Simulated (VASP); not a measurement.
# Relaxed cell of TaC (Tantalcarbide): a test of cutoff and mesh, part 2 of 2

How far does the relaxed cell of TaC (Tantalcarbide) depend on cutoff and k mesh? The starting structure is a measured crystal structure from the Crystallography Open Database. The first relaxation on each setting starts from this cell expanded by 3 % in volume.

VASP 6.6.1.

Results so far: reference 10.97 Å³ an atom; a cutoff of 400 eV 10.93 Å³ an atom; a 10×10×10 mesh 10.96 Å³ an atom.

**5. Relaxation with a cutoff of 680 eV**

Level of this step: PBEsol; plane waves and PAW (Ta_pv, C) (VASP).

Against step 2 the input has ENCUT = 680. This run starts from the cell of an earlier relaxation, which isn't shown; the restart sets up the plane waves anew.

Input file INCAR:

```
SYSTEM = TaC
PREC = Accurate
ENCUT = 680
EDIFF = 1E-06
NELM = 100
ISMEAR = 1
SIGMA = 0.15
LREAL = .FALSE.
ALGO = Normal
GGA = PS
NBANDS = 13
LORBIT = 11
LWAVE = .FALSE.
LCHARG = .FALSE.
KPAR = 4
IBRION = 2
NSW = 50
ISIF = 3
EDIFFG = -0.006
```

Input file POSCAR:

```
TaC
1.0
    0.0000000000      2.2216736656      2.2216736656
    2.2216736656      0.0000000000      2.2216736656
    2.2216736656      2.2216736656      0.0000000000
Ta C
1 1
Direct
    0.0000000000      0.0000000000      0.0000000000
    0.5000000000      0.5000000000      0.5000000000
```

Input file KPOINTS:

```
Automatic mesh
0
Gamma
18 18 18
0 0 0
```

The projector-augmented-wave data sets are Ta_pv and C (PBE family, release 64).

Started as:

```sh
mpirun -np 4 vasp_std
```

The log of the run:

```text
[... set-up lines as in an earlier step ...]
 entering main loop
       N       E                     dE             d eps       ncg     rms          rms(c)
DAV:   1     0.937583991779E+02    0.93758E+02   -0.93560E+03  5070   0.139E+03
DAV:   2    -0.235131000987E+02   -0.11727E+03   -0.11198E+03  6135   0.336E+02
DAV:   3    -0.267514181381E+02   -0.32383E+01   -0.32006E+01  6294   0.489E+01
DAV:   4    -0.267757009680E+02   -0.24283E-01   -0.24128E-01  5545   0.450E+00
[...]
DAV:  11    -0.235212200794E+02    0.61639E-04   -0.10068E-04  5960   0.973E-02    0.110E-02
DAV:  12    -0.235212198515E+02    0.22795E-06   -0.14873E-05  6190   0.328E-02    0.463E-03
DAV:  13    -0.235212193010E+02    0.55049E-06   -0.41664E-07  2830   0.652E-03
   1 F= -.23521219E+02 E0= -.23520436E+02  d E =-.235212E+02
[...]
reached required accuracy - stopping structural energy minimisation
```

The job ended after 9 s (4 MPI ranks of Intel Xeon 6975P-C (Granite Rapids), shared host; peak memory 0.87 GiB).

From OUTCAR (step 5):

```text
  Total       -0.0069548     -0.0069548     -0.0069548     -0.0000000      0.0000000     -0.0000000
  in kB       -0.5080719     -0.5080719     -0.5080719     -0.0000000      0.0000000     -0.0000000
  external PRESSURE =      -0.5080719 kB  Pullay stress =       0.0000000 kB

 POSITION                                       TOTAL-FORCE (eV/Angst)
 -----------------------------------------------------------------------------------
      0.00000      0.00000      0.00000        -0.000000     -0.000000     -0.000000
      2.22167      2.22167      2.22167         0.000000      0.000000      0.000000
 -----------------------------------------------------------------------------------
    total drift:                                0.000000      0.000000      0.000000

  FREE ENERGIE OF THE ION-ELECTRON SYSTEM (eV)
  ---------------------------------------------------
  free  energy   TOTEN  =       -23.5212193010 eV

  energy  without entropy=      -23.5188701552  energy(sigma->0) =      -23.52043625

[... 2 parts as in an earlier step ...]

[... 2 further parts left out ...]
[key lines of the parts left out:]
E-fermi :   8.2998
```

With a cutoff of 680 eV the cell ends at 10.966 Å³ an atom, -0.03 % from the reference.

**6. Relaxation with a 24×24×24 mesh**

Against step 2 the input has a 24×24×24 mesh. This run starts from the cell of an earlier relaxation, which isn't shown; the restart sets up the plane waves anew.

Edit INCAR of step 5 so:

```diff
@@ -2,3 +2,3 @@
 PREC = Accurate
-ENCUT = 680
+ENCUT = 520
 EDIFF = 1E-06
```

Input file POSCAR:

```
TaC
1.0
    0.0000000000      2.2217913354      2.2217913354
    2.2217913354      0.0000000000      2.2217913354
    2.2217913354      2.2217913354      0.0000000000
Ta C
1 1
Direct
    0.0000000000      0.0000000000      0.0000000000
    0.5000000000      0.5000000000      0.5000000000
```

Input file KPOINTS:

```
Automatic mesh
0
Gamma
24 24 24
0 0 0
```

Started as:

```sh
mpirun -np 4 vasp_std
```

The log of the run:

```text
[... set-up lines as in an earlier step ...]
 entering main loop
       N       E                     dE             d eps       ncg     rms          rms(c)
DAV:   1     0.785349880460E+02    0.78535E+02   -0.79438E+03 10738   0.113E+03
DAV:   2    -0.240489003502E+02   -0.10258E+03   -0.98137E+02 13123   0.297E+02
DAV:   3    -0.267547895656E+02   -0.27059E+01   -0.26735E+01 13009   0.437E+01
DAV:   4    -0.267736754048E+02   -0.18886E-01   -0.18878E-01 11956   0.392E+00
[...]
DAV:  11    -0.235216096993E+02    0.54250E-04   -0.89153E-05 12718   0.908E-02    0.108E-02
DAV:  12    -0.235216093709E+02    0.32836E-06   -0.14063E-05 12978   0.316E-02    0.428E-03
DAV:  13    -0.235216088516E+02    0.51932E-06   -0.38601E-07  5874   0.602E-03
   1 F= -.23521609E+02 E0= -.23521376E+02  d E =-.235216E+02
[...]
reached required accuracy - stopping structural energy minimisation
```

Elapsed: 8.8 s, on 4 MPI ranks; peak memory 0.94 GiB; 33 s of CPU time.

Parts of OUTCAR (step 6):

```text
  Total       -0.0063895     -0.0063895     -0.0063895      0.0000000      0.0000000     -0.0000000
  in kB       -0.4666989     -0.4666989     -0.4666989      0.0000000      0.0000000     -0.0000000
  external PRESSURE =      -0.4666989 kB  Pullay stress =       0.0000000 kB

 POSITION                                       TOTAL-FORCE (eV/Angst)
 -----------------------------------------------------------------------------------
      0.00000      0.00000      0.00000        -0.000000     -0.000000      0.000000
      2.22179      2.22179      2.22179         0.000000      0.000000     -0.000000
 -----------------------------------------------------------------------------------
    total drift:                                0.000000     -0.000000     -0.000000

  FREE ENERGIE OF THE ION-ELECTRON SYSTEM (eV)
  ---------------------------------------------------
  free  energy   TOTEN  =       -23.5216088516 eV

  energy  without entropy=      -23.5209095054  energy(sigma->0) =      -23.52137574

[... 1 part as in an earlier step ...]

[... 3 further parts left out ...]
[key lines of the parts left out:]
E-fermi :   8.3094
```

With a 24×24×24 mesh the cell ends at 10.968 Å³ an atom, -0.02 % from the reference.

**7. The runs compared**

| run | volume (Å³/atom) | change (%) | pressure left (GPa) | core minutes |
| --- | --- | --- | --- | --- |
| reference | 10.969 | - | -0.04 | 1.04 |
| a cutoff of 400 eV | 10.933 | -0.33 | 0.01 | 1.13 |
| a 10×10×10 mesh | 10.963 | -0.05 | -0.04 | 0.4 |
| a cutoff of 680 eV | 10.966 | -0.03 | -0.05 | 2.13 |
| a 24×24×24 mesh | 10.968 | -0.02 | -0.05 | 2.05 |

Core minutes are wall time times ranks, summed over the relaxations behind a row (those for a bulk modulus apart), on shared hosts.

**8. Summary of results**

* volume of the reference: 10.97 Å³/atom
* volume against the reference, a cutoff of 400 eV: -0.33 %
* volume against the reference, a 10×10×10 mesh: -0.05 %
* volume against the reference, a cutoff of 680 eV: -0.03 %
* volume against the reference, a 24×24×24 mesh: -0.02 %

**Reading.** The volume moves most with a cutoff of 400 eV: -0.33 % against the reference (520 eV, 18×18×18 mesh). On finer settings it changes by -0.03 % with a cutoff of 680 eV and -0.02 % with a 24×24×24 mesh. The relaxations stop with up to 0.05 GPa left, which at a bulk modulus of 50 GPa, to name a scale, is 0.10 % of the volume. A cell that shrinks at the lower cutoff is the usual mark of Pulay stress, the error that a plane-wave basis makes when it is kept while the volume changes. Further runs on this material are not shown.

[Lines on the potential files, build, host, timing and source positions are cut from VASP's logs without a mark.]

[Logs are printed without paths, hosts, clocks, repeated set-up lines and the standing remarks that a program may print on its own settings, such as how far it seeks lower states.]

[Hosts, paths, dates, database ids (printed as entryN), source tags and the programs' standing remarks are cut or masked in the printed files.]
